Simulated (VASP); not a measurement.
# YbSn3 (Pm-3m) in VASP: single point with PBE

Aim: the single point of YbSn3 with PBE.

Program: VASP 6.6.1. These are calculated values, not measurements. Logs are shortened: lines on timing, memory, paths and dates and some standing lists are left out, and cuts for length are marked.

## 1. The structure

Symmetry: Pm-3m, No. 221, cubic system. Conventional cell: a = 4.683 Å, b = 4.683 Å, c = 4.683 Å, α = 90.00°, β = 90.00°, γ = 90.00°. Yb (site symmetry m-3m) is surrounded by 12 Sn at 3.31 Å. Sn (site symmetry 4/mmm) has 4 Yb at 3.31 Å and 8 Sn at 3.31 Å as nearest neighbours.

## 2. Single point, PBE

Contents of INCAR:

```
SYSTEM = YbSn3
  ALGO = Fast
  EDIFF = 1E-6
  ENCUT = 520
  GGA = PE
  ISIF = 2
  ISMEAR = -1
  LASPH = .True.
  LCHARG = .False.
  LREAL = .False.
  LWAVE = .False.
  NBANDS = 41
  NELM = 100
  PREC = Accurate
  SIGMA = 0.05
```

Contents of KPOINTS:

```
k-points
0
Gamma
  9 9 9
  0 0 0
```

Contents of POSCAR:

```
YbSn3
1.0
    4.6830000000      0.0000000000      0.0000000000
    0.0000000000      4.6830000000      0.0000000000
    0.0000000000      0.0000000000      4.6830000000
Yb Sn
1 3
Direct
    0.0000000000      0.0000000000      0.0000000000
    0.0000000000      0.5000000000      0.5000000000
    0.5000000000      0.0000000000      0.5000000000
    0.5000000000      0.5000000000      0.0000000000
```

Potentials or basis: VASP PAW PBE potentials, release 64 (Yb, Sn_d).

Run with:

```console
> cat potpaw_PBE.64/Yb/POTCAR potpaw_PBE.64/Sn_d/POTCAR > POTCAR
> mpirun -np 1 vasp_std > vasp.out
```

OUTCAR:

```text
SYSTEM = YbSn3
   EDIFF = 1E-6
   ENCUT = 520
   GGA = PE
   ISIF = 2
   ISMEAR = -1
   LASPH = .True.
   LREAL = .False.
   NELM = 100
   PREC = Accurate

 ion  position               nearest neighbor table
   1  0.000  0.000  0.000-   2 3.31   3 3.31   4 3.31   2 3.31   3 3.31   2 3.31   4 3.31   2 3.31
                             3 3.31   4 3.31   3 3.31   4 3.31
   2  0.000  0.500  0.500-   1 3.31   3 3.31   4 3.31   1 3.31   4 3.31   1 3.31   3 3.31   1 3.31
                             3 3.31   4 3.31   4 3.31   3 3.31
   3  0.500  0.000  0.500-   1 3.31   2 3.31   4 3.31   1 3.31   4 3.31   2 3.31   4 3.31   4 3.31
                             1 3.31   2 3.31   1 3.31   2 3.31
   4  0.500  0.500  0.000-   1 3.31   2 3.31   3 3.31   2 3.31   3 3.31   1 3.31   3 3.31   3 3.31
                             1 3.31   2 3.31   2 3.31   1 3.31

  LATTYP: Found a simple cubic cell.
 ALAT       =     4.6830000000

  Lattice vectors:

 A1 = (   4.6830000000,   0.0000000000,   0.0000000000)
 A2 = (   0.0000000000,   4.6830000000,   0.0000000000)
 A3 = (   0.0000000000,   0.0000000000,   4.6830000000)

Analysis of symmetry for initial positions (statically):
=====================================================================
 Subroutine PRICEL returns:
 Original cell was already a primitive cell.

 Routine SETGRP: Setting up the symmetry group for a
 simple cubic supercell.

 Subroutine GETGRP returns: Found 48 space group operations
 (whereof 48 operations were pure point group operations)
 out of a pool of 48 trial point group operations.

The static configuration has the point symmetry O_h .

Analysis of symmetry for dynamics (positions and initial velocities):
=====================================================================
 Subroutine PRICEL returns:
 Original cell was already a primitive cell.

 Routine SETGRP: Setting up the symmetry group for a
 simple cubic supercell.

 Subroutine GETGRP returns: Found 48 space group operations
 (whereof 48 operations were pure point group operations)
 out of a pool of 48 trial point group operations.

The dynamic configuration has the point symmetry O_h .

 Subroutine INISYM returns: Found 48 space group operations
 (whereof 48 operations are pure point group operations),
 and found     1 'primitive' translations

----------------------------------------------------------------------------------------

                                     Primitive cell

  volume of cell :     102.7005

  direct lattice vectors                    reciprocal lattice vectors
     4.683000000  0.000000000  0.000000000     0.213538330  0.000000000  0.000000000
     0.000000000  4.683000000  0.000000000     0.000000000  0.213538330  0.000000000
     0.000000000  0.000000000  4.683000000     0.000000000  0.000000000  0.213538330

  length of vectors
     4.683000000  4.683000000  4.683000000     0.213538330  0.213538330  0.213538330

  position of ions in fractional coordinates (direct lattice)
     0.000000000  0.000000000  0.000000000
     0.000000000  0.500000000  0.500000000
     0.500000000  0.000000000  0.500000000
     0.500000000  0.500000000  0.000000000

  ion indices of the primitive-cell ions
   primitive index   ion index
                 1           1
                 2           2
                 3           3
                 4           4

----------------------------------------------------------------------------------------

 KPOINTS: k-points

Automatic generation of k-mesh.
 Grid dimensions read from file:
 generate k-points for:    9    9    9

 Generating k-lattice:

  Cartesian coordinates                     Fractional coordinates (reciprocal lattice)
     0.023726481  0.000000000  0.000000000     0.111111111  0.000000000  0.000000000
     0.000000000  0.023726481  0.000000000     0.000000000  0.111111111  0.000000000
     0.000000000  0.000000000  0.023726481     0.000000000  0.000000000  0.111111111

  Length of vectors
     0.023726481  0.023726481  0.023726481

  Shift w.r.t. Gamma in fractional coordinates (k-lattice)
     0.000000000  0.000000000  0.000000000

 Subroutine IBZKPT returns following result:
 ===========================================

 Found     35 irreducible k-points:

 Following reciprocal coordinates:
            Coordinates               Weight
  0.000000  0.000000  0.000000      1.000000
  0.111111  0.000000  0.000000      6.000000
  0.222222  0.000000  0.000000      6.000000
  0.333333  0.000000  0.000000      6.000000
  0.444444  0.000000  0.000000      6.000000
  0.111111  0.111111  0.000000     12.000000
[... 16 lines left out ...]
  0.333333  0.333333  0.111111     24.000000
  0.444444  0.333333  0.111111     48.000000
 [... further k-points ...]
   k-points           NKPTS =     35   k-points in BZ     NKDIM =     35   number of bands    NBANDS=     41
   number of dos      NEDOS =    301   number of ions     NIONS =      4
   total plane-waves  NPLWV =  46656
   dimension x,y,z NGX =    36 NGY =   36 NGZ =   36
   dimension x,y,z NGXF=    72 NGYF=   72 NGZF=   72
   ions per type =               1   3
   NGX,Y,Z   is equivalent  to a cutoff of  12.78, 12.78, 12.78 a.u.
   NGXF,Y,Z  is equivalent  to a cutoff of  25.56, 25.56, 25.56 a.u.
 SYSTEM =  YbSn3
   PREC   = accura    normal or accurate (medium, high low for compatibility)
   ISTART =      0    job   : 0-new  1-cont  2-samecut
   ICHARG =      2    charge: 1-file 2-atom 10-const
   ISPIN  =      1    spin polarized calculation?
   LNONCOLLINEAR =      F non collinear calculations
   LSORBIT =      F    spin-orbit coupling
   LASPH  =      T    aspherical Exc in radial PAW
   ENCUT  =  520.0 eV  38.22 Ry    6.18 a.u.   8.71  8.71  8.71*2*pi/ulx,y,z
   NELM   =    100;   NELMIN=  2; NELMDL= -5     # of ELM steps
   EDIFF  = 0.1E-05   stopping-criterion for ELM
   LREAL  =      F    real-space projection
   EDIFFG = 0.1E-04   stopping-criterion for IOM
   NSW    =      0    number of steps for IOM
   IBRION =     -1    ionic relax: 0-MD 1-quasi-New 2-CG
   NFREE  =      0    steps in history (QN), initial steepest desc. (CG)
   ISIF   =      2    stress and relaxation
   ISYM   =      2    0-nonsym 1-usesym 2-fastsym
   POTIM  = 0.5000    time-step for ionic-motion
   TEBEG  =    0.0;   TEEND  =   0.0 temperature during run
   PSTRESS=    0.0 pullay stress
   NELECT =      66.0000    total number of electrons
   NUPDOWN=      -1.0000    fix difference up-down
   EMIN   =  10.00;   EMAX   =-10.00  energy-range for DOS
   EFERMI =   0.00;   METHOD = LEGACY
   ISMEAR =    -1;   SIGMA  =   0.05  broadening in eV -4-tet -1-fermi 0-gaus
   EFERMI_NEDOS =   21; number of points for ismear=-14 and -15
   IALGO  =     68    algorithm
   IMIX   =      4    mixing-type and parameters
     AMIX     =   0.40;   BMIX     =  1.00
     AMIX_MAG =   1.60;   BMIX_MAG =  1.00
  volume/ion in A,a.u.               =      25.68       173.26
  Fermi-wavevector in a.u.,A,eV,Ry     =   1.412750  2.669710 27.155359  1.995863
  Thomas-Fermi vector in A             =   2.534466
   LORBIT       =      0    0 simple, 1 ext, 2 COOP (PROOUT), +10 PAW based schemes
   GGA     = PE    functional components
   LHFCALC =     F    Hartree Fock is set to
   AEXX    =    0.0000 exact exchange contribution
   IVDW    =     0    specifies the selected vdW correction
   LEPSILON=     F    determine dielectric tensor
   LRPA    =     F    only Hartree local field effects (RPA)
 non-spin polarized calculation
 RMM-DIIS sequential band-by-band and
  energy-cutoff  :      520.00
  volume of cell :      102.70
 maximum number of plane-waves:      2791
 NGX is ok and might be reduce to    36
   NGX = 17   NGY = 17   NGZ = 17

 number of electron      65.9999924 magnetization

 Free energy of the ion-electron system (eV)
  ---------------------------------------------------
  ext. energy  EPLUGINS =         0.00000000
  ---------------------------------------------------
  free energy    TOTEN  =       -16.79424794 eV

  energy without entropy =      -16.77913762  energy(sigma->0) =      -16.78669278

 E-fermi :   7.3256     XC(G=0): -10.7250

 val. band max:        7.2989597093   @ k =   0.2222   0.2222   0.0000
 cond. band min:       7.3344881545   @ k =   0.4444   0.1111   0.0000
 fundamental gap:      0.0355284452
 Fermi energy:         7.3256483183

 k-point     1 :       0.0000    0.0000    0.0000
  band No.  band energies     occupation
      1     -44.3626      2.00000
      2     -16.7095      2.00000
      3     -16.7095      2.00000
      4     -16.7095      2.00000
      5     -14.2183      2.00000
      6     -14.2183      2.00000
[... 33 lines left out ...]
     40      10.3927      0.00000
     41      10.3967      0.00000

 k-point     2 :       0.1111    0.0000    0.0000
  band No.  band energies     occupation
      1     -44.3626      2.00000
      2     -16.7131      2.00000
      3     -16.7104      2.00000
      4     -16.7104      2.00000
      5     -14.2172      2.00000
      6     -14.2108      2.00000
[... 33 lines left out ...]
     40      10.8692      0.00000
     41      11.8632      0.00000

 k-point     3 :       0.2222    0.0000    0.0000
  band No.  band energies     occupation
      1     -44.3625      2.00000
      2     -16.7220      2.00000
      3     -16.7127      2.00000
      4     -16.7127      2.00000
      5     -14.2145      2.00000
      6     -14.1954      2.00000
[... 33 lines left out ...]
     40      11.9168      0.00000
     41      22.1971      0.00000

 k-point     4 :       0.3333    0.0000    0.0000
  band No.  band energies     occupation
      1     -44.3625      2.00000
      2     -16.7321      2.00000
      3     -16.7154      2.00000
      4     -16.7154      2.00000
      5     -14.2113      2.00000
      6     -14.1738      2.00000
[... 825 lines left out ...]
     40      11.5109      0.00000
     41      12.7335      0.00000

 k-point    23 :       0.3333    0.3333    0.1111
  band No.  band energies     occupation
      1     -44.3623      2.00000
      2     -16.7324      2.00000
      3     -16.7266      2.00000
      4     -16.7209      2.00000
      5     -14.1718      2.00000
      6     -14.1525      2.00000
[... 33 lines left out ...]
     40      12.0117      0.00000
     41      12.4266      0.00000

 k-point    24 :       0.4444    0.3333    0.1111
  band No.  band energies     occupation
      1     -44.3623      2.00000
      2     -16.7333      2.00000
      3     -16.7287      2.00000
      4     -16.7221      2.00000
      5     -14.1604      2.00000
      6     -14.1440      2.00000
[... 33 lines left out ...]
     40      11.6304      0.00000
     41      12.4799      0.00000

 [... further k-points ...]

------------------------ aborting loop because EDIFF is reached ----------------------------------------

  FORCE on cell =-STRESS in cart. coord.  units (eV):
  Direction    XX          YY          ZZ          XY          YZ          ZX
  --------------------------------------------------------------------------------------
  -------------------------------------------------------------------------------------
  Total        0.8433238      0.8433238      0.8433238     -0.0000000     -0.0000000      0.0000000
  in kB       13.1562599     13.1562599     13.1562599     -0.0000000     -0.0000000      0.0000000
  external PRESSURE =      13.1562599 kB  Pullay stress =       0.0000000 kB

 VOLUME and BASIS-vectors are now :
 -----------------------------------------------------------------------------
  energy-cutoff  :      520.00
  volume of cell :      102.70
      direct lattice vectors                 reciprocal lattice vectors
     4.683000000  0.000000000  0.000000000     0.213538330  0.000000000  0.000000000
     0.000000000  4.683000000  0.000000000     0.000000000  0.213538330  0.000000000
     0.000000000  0.000000000  4.683000000     0.000000000  0.000000000  0.213538330

 POSITION                                       TOTAL-FORCE (eV/Angst)
 -----------------------------------------------------------------------------------
      0.00000      0.00000      0.00000         0.000000      0.000000      0.000000
      0.00000      2.34150      2.34150         0.000000      0.000000      0.000000
      2.34150      0.00000      2.34150         0.000000      0.000000      0.000000
      2.34150      2.34150      0.00000         0.000000      0.000000      0.000000
 -----------------------------------------------------------------------------------
    total drift:                                0.000000      0.000000      0.000000

  FREE ENERGIE OF THE ION-ELECTRON SYSTEM (eV)
  ---------------------------------------------------
  free  energy   TOTEN  =       -16.7942479350 eV

  energy  without entropy=      -16.7791376152  energy(sigma->0) =      -16.78669278
```

Run time: 5.4 min. Hardware: 1 thread of Intel Xeon Platinum 8559C (Emerald Rapids), shared host; peak memory 0.3 GiB.

Results:

- Free energy: -16.7942 eV
- Pressure: 1.3 GPa
- Band gap on the k mesh: none (metal or under the smearing width)

Caveat: without U or exact exchange the f levels are misplaced, which can shift volumes. Spin polarisation is off, so any magnetic state and its effect on volume and gap are missing.
